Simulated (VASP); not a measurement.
# ZnSnSb2 (P-4m2) in VASP: a series of runs

Runs on ZnSnSb2. Level: PBEsol. Tasks: single point.

Everything below comes from runs of VASP 6.6.1. Logs are shortened: lines on timing, memory, paths and dates and some standing lists are left out, and cuts for length are marked.

## (1) The cell of the first run

The structure is tetragonal, space group P-4m2 (No. 115). The conventional cell has a = 4.486 Å, b = 4.486 Å, c = 6.276 Å, α = 90.00°, β = 90.00°, γ = 90.00°. Zn (site symmetry -4m2) has 4 Sb at 2.64 Å within 3.5 Å. Sn (site symmetry -4m2) has 4 Sb at 2.84 Å within 3.7 Å. Within 3.5 Å of Sb (site symmetry 2mm) lie 2 Zn at 2.64 Å and 2 Sn at 2.84 Å.

## (2) Single point, PBEsol

INCAR reads:

```
SYSTEM = ZnSnSb2
  ALGO = Normal
  EDIFF = 1E-6
  ENCUT = 520
  GGA = PS
  ISIF = 2
  ISMEAR = 0
  LASPH = .True.
  LCHARG = .False.
  LREAL = .False.
  LWAVE = .False.
  NBANDS = 26
  NELM = 80
  PREC = Accurate
  SIGMA = 0.1
```

KPOINTS reads:

```
k-points
0
Gamma
  4 4 4
  0 0 0
```

POSCAR reads:

```
ZnSnSb2
1.0
    4.4856440300      0.0000000000      0.0000000000
    0.0000000000      4.4856440300      0.0000000000
    0.0000000000      0.0000000000      6.2755422500
Zn Sn Sb
1 1 2
Direct
    0.0000000000      0.0000000000      0.0000000000
    0.5000000000      0.5000000000      0.5000000000
    0.0000000000      0.5000000000      0.2224034200
    0.5000000000      0.0000000000      0.7775965800
```

Potentials or basis: VASP PAW PBE potentials, release 64 (Zn, Sn_d, Sb).

Started as:

```bash
$ cat potpaw_PBE.64/Zn/POTCAR potpaw_PBE.64/Sn_d/POTCAR potpaw_PBE.64/Sb/POTCAR > POTCAR
$ mpirun -np 1 vasp_std > vasp.out
```

OUTCAR:

```text
SYSTEM = ZnSnSb2
   EDIFF = 1E-6
   ENCUT = 520
   GGA = PS
   ISIF = 2
   ISMEAR = 0
   LASPH = .True.
   LREAL = .False.
   NELM = 80
   PREC = Accurate

 ion  position               nearest neighbor table
   1  0.000  0.000  0.000-   3 2.64   4 2.64   3 2.64   4 2.64
   2  0.500  0.500  0.500-   3 2.84   4 2.84   4 2.84   3 2.84
   3  0.000  0.500  0.222-   1 2.64   1 2.64   2 2.84   2 2.84
   4  0.500  0.000  0.778-   1 2.64   1 2.64   2 2.84   2 2.84

  LATTYP: Found a simple tetragonal cell.
 ALAT       =     4.4856440300
 C/A-ratio  =     1.3990281458

  Lattice vectors:

 A1 = (   4.4856440300,   0.0000000000,   0.0000000000)
 A2 = (   0.0000000000,   4.4856440300,   0.0000000000)
 A3 = (   0.0000000000,   0.0000000000,   6.2755422500)

Analysis of symmetry for initial positions (statically):
=====================================================================
 Subroutine PRICEL returns:
 Original cell was already a primitive cell.

 Routine SETGRP: Setting up the symmetry group for a
 simple tetragonal supercell.

 Subroutine GETGRP returns: Found  8 space group operations
 (whereof  8 operations were pure point group operations)
 out of a pool of 16 trial point group operations.

The static configuration has the point symmetry D_2d.

Analysis of symmetry for dynamics (positions and initial velocities):
=====================================================================
 Subroutine PRICEL returns:
 Original cell was already a primitive cell.

 Routine SETGRP: Setting up the symmetry group for a
 simple tetragonal supercell.

 Subroutine GETGRP returns: Found  8 space group operations
 (whereof  8 operations were pure point group operations)
 out of a pool of 16 trial point group operations.

The dynamic configuration has the point symmetry D_2d.

 Subroutine INISYM returns: Found  8 space group operations
 (whereof  8 operations are pure point group operations),
 and found     1 'primitive' translations

----------------------------------------------------------------------------------------

                                     Primitive cell

  volume of cell :     126.2702

  direct lattice vectors                    reciprocal lattice vectors
     4.485644030  0.000000000  0.000000000     0.222933428  0.000000000  0.000000000
     0.000000000  4.485644030  0.000000000     0.000000000  0.222933428  0.000000000
     0.000000000  0.000000000  6.275542250     0.000000000  0.000000000  0.159348780

  length of vectors
     4.485644030  4.485644030  6.275542250     0.222933428  0.222933428  0.159348780

  position of ions in fractional coordinates (direct lattice)
     0.000000000  0.000000000  0.000000000
     0.500000000  0.500000000  0.500000000
     0.000000000  0.500000000  0.222403420
     0.500000000  0.000000000  0.777596580

  ion indices of the primitive-cell ions
   primitive index   ion index
                 1           1
                 2           2
                 3           3
                 4           4

----------------------------------------------------------------------------------------

 KPOINTS: k-points

Automatic generation of k-mesh.
 Grid dimensions read from file:
 generate k-points for:    4    4    4

 Generating k-lattice:

  Cartesian coordinates                     Fractional coordinates (reciprocal lattice)
     0.055733357  0.000000000  0.000000000     0.250000000  0.000000000  0.000000000
     0.000000000  0.055733357  0.000000000     0.000000000  0.250000000  0.000000000
     0.000000000  0.000000000  0.039837195     0.000000000  0.000000000  0.250000000

  Length of vectors
     0.055733357  0.055733357  0.039837195

  Shift w.r.t. Gamma in fractional coordinates (k-lattice)
     0.000000000  0.000000000  0.000000000

 Subroutine IBZKPT returns following result:
 ===========================================

 Found     18 irreducible k-points:

 Following reciprocal coordinates:
            Coordinates               Weight
  0.000000  0.000000  0.000000      1.000000
  0.250000  0.000000  0.000000      4.000000
  0.500000  0.000000  0.000000      2.000000
  0.250000  0.250000  0.000000      4.000000
  0.500000  0.250000  0.000000      4.000000
  0.500000  0.500000  0.000000      1.000000
[... 10 lines left out ...]
  0.500000  0.250000  0.500000      4.000000
  0.500000  0.500000  0.500000      1.000000
   k-points           NKPTS =     18   k-points in BZ     NKDIM =     18   number of bands    NBANDS=     26
   number of dos      NEDOS =    301   number of ions     NIONS =      4
   total plane-waves  NPLWV =  62208
   dimension x,y,z NGX =    36 NGY =   36 NGZ =   48
   dimension x,y,z NGXF=    72 NGYF=   72 NGZF=   96
   ions per type =               1   1   2
   NGX,Y,Z   is equivalent  to a cutoff of  13.34, 13.34, 12.72 a.u.
   NGXF,Y,Z  is equivalent  to a cutoff of  26.68, 26.68, 25.43 a.u.
 SYSTEM =  ZnSnSb2
   PREC   = accura    normal or accurate (medium, high low for compatibility)
   ISTART =      0    job   : 0-new  1-cont  2-samecut
   ICHARG =      2    charge: 1-file 2-atom 10-const
   ISPIN  =      1    spin polarized calculation?
   LNONCOLLINEAR =      F non collinear calculations
   LSORBIT =      F    spin-orbit coupling
   LASPH  =      T    aspherical Exc in radial PAW
   ENCUT  =  520.0 eV  38.22 Ry    6.18 a.u.   8.34  8.34 11.67*2*pi/ulx,y,z
   NELM   =     80;   NELMIN=  2; NELMDL= -5     # of ELM steps
   EDIFF  = 0.1E-05   stopping-criterion for ELM
   LREAL  =      F    real-space projection
   EDIFFG = 0.1E-04   stopping-criterion for IOM
   NSW    =      0    number of steps for IOM
   IBRION =     -1    ionic relax: 0-MD 1-quasi-New 2-CG
   NFREE  =      0    steps in history (QN), initial steepest desc. (CG)
   ISIF   =      2    stress and relaxation
   ISYM   =      2    0-nonsym 1-usesym 2-fastsym
   POTIM  = 0.5000    time-step for ionic-motion
   TEBEG  =    0.0;   TEEND  =   0.0 temperature during run
   PSTRESS=    0.0 pullay stress
   NELECT =      36.0000    total number of electrons
   NUPDOWN=      -1.0000    fix difference up-down
   EMIN   =  10.00;   EMAX   =-10.00  energy-range for DOS
   EFERMI =   0.00;   METHOD = LEGACY
   ISMEAR =     0;   SIGMA  =   0.10  broadening in eV -4-tet -1-fermi 0-gaus
   EFERMI_NEDOS =   21; number of points for ismear=-14 and -15
   IALGO  =     38    algorithm
   IMIX   =      4    mixing-type and parameters
     AMIX     =   0.40;   BMIX     =  1.00
     AMIX_MAG =   1.60;   BMIX_MAG =  1.00
  volume/ion in A,a.u.               =      31.57       213.03
  Fermi-wavevector in a.u.,A,eV,Ry     =   1.077479  2.036140 15.795826  1.160960
  Thomas-Fermi vector in A             =   2.213392
   LORBIT       =      0    0 simple, 1 ext, 2 COOP (PROOUT), +10 PAW based schemes
   GGA     = PS    functional components
   LHFCALC =     F    Hartree Fock is set to
   AEXX    =    0.0000 exact exchange contribution
   IVDW    =     0    specifies the selected vdW correction
   LEPSILON=     F    determine dielectric tensor
   LRPA    =     F    only Hartree local field effects (RPA)
 non-spin polarized calculation
 Gauss-broadening in eV      SIGMA  =   0.10
  energy-cutoff  :      520.00
  volume of cell :      126.27
 maximum number of plane-waves:      3417
 NGX is ok and might be reduce to    36
   NGX = 17   NGY = 17   NGZ = 23

 number of electron      36.0000014 magnetization

 Free energy of the ion-electron system (eV)
  ---------------------------------------------------
  ext. energy  EPLUGINS =         0.00000000
  ---------------------------------------------------
  free energy    TOTEN  =       -14.89972563 eV

  energy without entropy =      -14.89664776  energy(sigma->0) =      -14.89818670

 E-fermi :   4.3159     XC(G=0):  -9.0047

 val. band max:        4.2629735937   @ k =   0.2500   0.0000   0.0000
 cond. band min:       4.5367233867   @ k =   0.5000   0.5000   0.0000
 fundamental gap:      0.2737497930
 Fermi energy:         4.3159333107

 k-point     1 :       0.0000    0.0000    0.0000
  band No.  band energies     occupation
      1     -17.1404      2.00000
      2     -17.1371      2.00000
      3     -17.1371      2.00000
      4     -17.1160      2.00000
      5     -17.0991      2.00000
      6      -6.7315      2.00000
[... 18 lines left out ...]
     25       9.9795      0.00000
     26      12.4601      0.00000

 k-point     2 :       0.2500    0.0000    0.0000
  band No.  band energies     occupation
      1     -17.1426      2.00000
      2     -17.1369      2.00000
      3     -17.1342      2.00000
      4     -17.1148      2.00000
      5     -17.1002      2.00000
      6      -6.3797      2.00000
[... 18 lines left out ...]
     25      10.7853      0.00000
     26      11.1377      0.00000

 k-point     3 :       0.5000    0.0000    0.0000
  band No.  band energies     occupation
      1     -17.1456      2.00000
      2     -17.1367      2.00000
      3     -17.1310      2.00000
      4     -17.1131      2.00000
      5     -17.1013      2.00000
      6      -5.7186      2.00000
[... 18 lines left out ...]
     25       9.9031      0.00000
     26       9.9032      0.00000

 k-point     4 :       0.2500    0.2500    0.0000
  band No.  band energies     occupation
      1     -17.1426      2.00000
      2     -17.1412      2.00000
      3     -17.1285      2.00000
      4     -17.1141      2.00000
      5     -17.1014      2.00000
      6      -6.0268      2.00000
[... 18 lines left out ...]
     25       9.9623      0.00000
     26      10.1507      0.00000
[... 322 lines left out ...]
      1     -17.1426      2.00000
      2     -17.1412      2.00000
      3     -17.1285      2.00000
      4     -17.1140      2.00000
      5     -17.1014      2.00000
      6      -5.6528      2.00000
[... 18 lines left out ...]
     25       9.6623      0.00000
     26       9.7909      0.00000

 k-point    17 :       0.5000    0.2500    0.5000
  band No.  band energies     occupation
      1     -17.1455      2.00000
      2     -17.1415      2.00000
      3     -17.1245      2.00000
      4     -17.1128      2.00000
      5     -17.1026      2.00000
      6      -5.2800      2.00000
[... 18 lines left out ...]
     25      10.4696      0.00000
     26      11.1442      0.00000

 k-point    18 :       0.5000    0.5000    0.5000
  band No.  band energies     occupation
      1     -17.1452      2.00000
      2     -17.1452      2.00000
      3     -17.1194      2.00000
      4     -17.1122      2.00000
      5     -17.1038      2.00000
      6      -4.7236      2.00000
[... 18 lines left out ...]
     25       9.3186      0.00000
     26       9.7208      0.00000

------------------------ aborting loop because EDIFF is reached ----------------------------------------

  FORCE on cell =-STRESS in cart. coord.  units (eV):
  Direction    XX          YY          ZZ          XY          YZ          ZX
  --------------------------------------------------------------------------------------
  -------------------------------------------------------------------------------------
  Total       -0.2175064     -0.2175064     -0.6496196      0.0000000      0.0000000      0.0000000
  in kB       -2.7598265     -2.7598265     -8.2426876      0.0000000      0.0000000      0.0000000
  external PRESSURE =      -4.5874468 kB  Pullay stress =       0.0000000 kB

 VOLUME and BASIS-vectors are now :
 -----------------------------------------------------------------------------
  energy-cutoff  :      520.00
  volume of cell :      126.27
      direct lattice vectors                 reciprocal lattice vectors
     4.485644030  0.000000000  0.000000000     0.222933428  0.000000000  0.000000000
     0.000000000  4.485644030  0.000000000     0.000000000  0.222933428  0.000000000
     0.000000000  0.000000000  6.275542250     0.000000000  0.000000000  0.159348780

 POSITION                                       TOTAL-FORCE (eV/Angst)
 -----------------------------------------------------------------------------------
      0.00000      0.00000      0.00000        -0.000000      0.000000      0.000000
      2.24282      2.24282      3.13777         0.000000      0.000000      0.000000
      0.00000      2.24282      1.39570         0.000000     -0.000000     -0.076795
      2.24282      0.00000      4.87984         0.000000      0.000000      0.076795
 -----------------------------------------------------------------------------------
    total drift:                                0.000000      0.000000      0.000000

  FREE ENERGIE OF THE ION-ELECTRON SYSTEM (eV)
  ---------------------------------------------------
  free  energy   TOTEN  =       -14.8997256330 eV

  energy  without entropy=      -14.8966477575  energy(sigma->0) =      -14.89818670
```

Run time: 72 s. Hardware: 1 thread of AMD EPYC 7R43 (Zen 3), shared host; peak memory 0.23 GiB.

Results:

| Item | Value |
| --- | --- |
| Free energy | -14.8997 eV |
| Pressure | -0.5 GPa |
| Largest force | 0.077 eV/Å |
| Band gap on the k mesh | zero (bands 18 and 19 overlap by 0.42 eV) |

Forces in eV/Å, atoms in the order of the input:
```
Zn   0.000  0.000  0.000
Sn   0.000  0.000  0.000
Sb   0.000  0.000 -0.077
Sb   0.000  0.000  0.077
```

Stress tensor (GPa, compression positive):
```
-0.28  0.00  0.00
 0.00 -0.28  0.00
 0.00  0.00 -0.82
```

Levels at points of the mesh, in eV from the Fermi level:
| k point | band 15 | band 16 | band 17 | band 18 | band 19 | band 20 | band 21 | band 22 |
| --- | --- | --- | --- | --- | --- | --- | --- | --- |
| (0.00, 0.00, 0.00) | -2.40 | -0.24 | -0.10 | 0.22 | 0.22 | 1.37 | 1.58 | 2.67 |
| (0.50, 0.00, 0.00) | -3.19 | -2.59 | -1.46 | -0.61 | 1.42 | 2.76 | 3.61 | 3.68 |
| (0.50, 0.50, 0.00) | -2.89 | -2.35 | -2.35 | -1.53 | 0.22 | 1.20 | 1.20 | 2.20 |
| (0.00, 0.00, 0.50) | -1.76 | -1.76 | -1.16 | -1.16 | 1.10 | 1.31 | 2.82 | 3.20 |
| (0.50, 0.00, 0.50) | -1.39 | -1.33 | -0.59 | -0.55 | -0.20 | 1.34 | 2.97 | 3.51 |
| (0.50, 0.50, 0.50) | -3.56 | -2.90 | -2.90 | -2.25 | 2.65 | 3.60 | 3.60 | 4.17 |

Caveat: the PAW data sets were made with another functional, which shifts forces and pressure a little; spin-orbit coupling is left out, which moves the levels of the heavy elements.

## (3) Single point, PBEsol

This run uses another cell than the first one, of 31.00 Å³/atom.

INCAR reads:

```
PREC = Accurate
ENCUT = 520
EDIFF = 1E-7
ISMEAR = 0
SIGMA = 0.1
LREAL = F
LASPH = T
NELM = 100
ALGO = Normal
ISIF = 2
LWAVE = F
LCHARG = T
GGA = PS
LELF = T
LVHAR = T
NBANDS = 26
```

KPOINTS reads:

```
Automatic mesh
0
Gamma
  10 10 8
```

POSCAR reads:

```
ZnSnSb2
1.0
    4.4618730642      0.0000000000      0.0000000000
    0.0000000000      4.4618730642      0.0000000000
    0.0000000000      0.0000000000      6.2283989014
Zn Sn Sb
1 1 2
Direct
    0.0000000000      0.0000000000      0.0000000000
    0.5000000000      0.5000000000      0.5000000000
    0.0000000000      0.5000000000      0.2205877528
    0.5000000000      0.0000000000      0.7794122472
```

Potentials or basis: VASP PAW PBE potentials, release 64 (Zn, Sn_d, Sb).

Started as:

```bash
$ cat potpaw_PBE.64/Zn/POTCAR potpaw_PBE.64/Sn_d/POTCAR potpaw_PBE.64/Sb/POTCAR > POTCAR
$ mpirun -np 1 vasp_std > vasp.out
```

OUTCAR:

```text
PREC = Accurate
   ENCUT = 520
   EDIFF = 1E-7
   ISMEAR = 0
   LREAL = F
   LASPH = T
   NELM = 100
   ISIF = 2
   GGA = PS

 ion  position               nearest neighbor table
   1  0.000  0.000  0.000-   3 2.62   4 2.62   3 2.62   4 2.62
   2  0.500  0.500  0.500-   3 2.83   4 2.83   4 2.83   3 2.83
   3  0.000  0.500  0.221-   1 2.62   1 2.62   2 2.83   2 2.83
   4  0.500  0.000  0.779-   1 2.62   1 2.62   2 2.83   2 2.83

  LATTYP: Found a simple tetragonal cell.
[... 896 lines left out ...]
  Direction    XX          YY          ZZ          XY          YZ          ZX
  --------------------------------------------------------------------------------------
  -------------------------------------------------------------------------------------
  Total        0.0646009      0.0646009      0.0708554      0.0000000      0.0000000     -0.0000000
  in kB        0.8347148      0.8347148      0.9155304      0.0000000      0.0000000     -0.0000000
  external PRESSURE =       0.8616533 kB  Pullay stress =       0.0000000 kB

 VOLUME and BASIS-vectors are now :
 -----------------------------------------------------------------------------
  energy-cutoff  :      520.00
  volume of cell :      124.00
      direct lattice vectors                 reciprocal lattice vectors
     4.461873064  0.000000000  0.000000000     0.224121123  0.000000000  0.000000000
     0.000000000  4.461873064  0.000000000     0.000000000  0.224121123  0.000000000
     0.000000000  0.000000000  6.228398901     0.000000000  0.000000000  0.160554906

 POSITION                                       TOTAL-FORCE (eV/Angst)
 -----------------------------------------------------------------------------------
      0.00000      0.00000      0.00000         0.000000     -0.000000      0.000000
      2.23094      2.23094      3.11420        -0.000000      0.000000      0.000000
      0.00000      2.23094      1.37391         0.000000     -0.000000     -0.011061
      2.23094      0.00000      4.85449         0.000000     -0.000000      0.011061
 -----------------------------------------------------------------------------------
    total drift:                                0.000000      0.000000      0.000000

  FREE ENERGIE OF THE ION-ELECTRON SYSTEM (eV)
  ---------------------------------------------------
  free  energy   TOTEN  =       -14.9991687533 eV

  energy  without entropy=      -14.9982142973  energy(sigma->0) =      -14.99869153
```

OSZICAR:

```text
N       E                     dE             d eps       ncg     rms          rms(c)
DAV:   1     0.250042535446E+03    0.25004E+03   -0.16452E+04  5464   0.151E+03
DAV:   2     0.114538497395E+02   -0.23859E+03   -0.23210E+03  5722   0.362E+02
DAV:   3    -0.144494560608E+02   -0.25903E+02   -0.25613E+02  6674   0.119E+02
DAV:   4    -0.152743957066E+02   -0.82494E+00   -0.82370E+00  6162   0.223E+01
DAV:   5    -0.152959881250E+02   -0.21592E-01   -0.21590E-01  6984   0.372E+00    0.500E+00
DAV:   6    -0.150412569815E+02    0.25473E+00   -0.94637E-01  6702   0.182E+01    0.328E+00
DAV:   7    -0.150056434463E+02    0.35614E-01   -0.19714E-01  6554   0.472E+00    0.156E+00
DAV:   8    -0.149988130775E+02    0.68304E-02   -0.29553E-02  6204   0.132E+00    0.251E-01
DAV:   9    -0.149989645271E+02   -0.15145E-03   -0.37914E-03  7962   0.553E-01    0.105E-01
DAV:  10    -0.149991161243E+02   -0.15160E-03   -0.60997E-04  5782   0.200E-01    0.418E-02
DAV:  11    -0.149991475396E+02   -0.31415E-04   -0.68757E-05  6592   0.905E-02    0.149E-02
DAV:  12    -0.149991691665E+02   -0.21627E-04   -0.33529E-05  5694   0.507E-02    0.891E-03
DAV:  13    -0.149991687981E+02    0.36841E-06   -0.22225E-06  6320   0.166E-02    0.558E-03
DAV:  14    -0.149991686764E+02    0.12173E-06   -0.89497E-07  5990   0.531E-03    0.136E-03
DAV:  15    -0.149991687533E+02   -0.76890E-07   -0.10700E-07  3742   0.278E-03
   1 F= -.14999169E+02 E0= -.14998692E+02  d E =-.954456E-03
```

stdout:

```text
POSCAR found type information on POSCAR ZnSnSb
 POSCAR found :  3 types and       4 ions
 scaLAPACK will be used
 -----------------------------------------------------------------------------
|                                                                             |
|                                                                             |
|     You enforced a specific xc type in the INCAR file but a different       |
|     I HOPE YOU KNOW WHAT YOU ARE DOING!                                     |
|                                                                             |
 -----------------------------------------------------------------------------

 LDA part: xc-table for (Slater+PW92), standard interpolation
 POSCAR, INCAR and KPOINTS ok, starting setup
 FFT: planning ... GRIDC
 FFT: planning ... GRID_SOFT
 FFT: planning ... GRID
 WAVECAR not read
 entering main loop
```

Run time: 9.6 min. Hardware: 1 thread of AMD EPYC 7R43 (Zen 3), shared host; peak memory 0.47 GiB.

Results:

```yaml
Free_energy: -14.9992 eV
Pressure: 0.1 GPa
Largest_force: 0.011 eV/Å
Band_gap_on_the_k_mesh: zero (bands 18 and 19 overlap by 0.42 eV)
```

Forces on the atoms (eV/Å):
```
Zn   0.000  0.000  0.000
Sn   0.000  0.000  0.000
Sb   0.000  0.000 -0.011
Sb   0.000  0.000  0.011
```

Caveat: the PAW data sets were made with another functional, which shifts forces and pressure a little; spin-orbit coupling is left out, which moves the levels of the heavy elements.
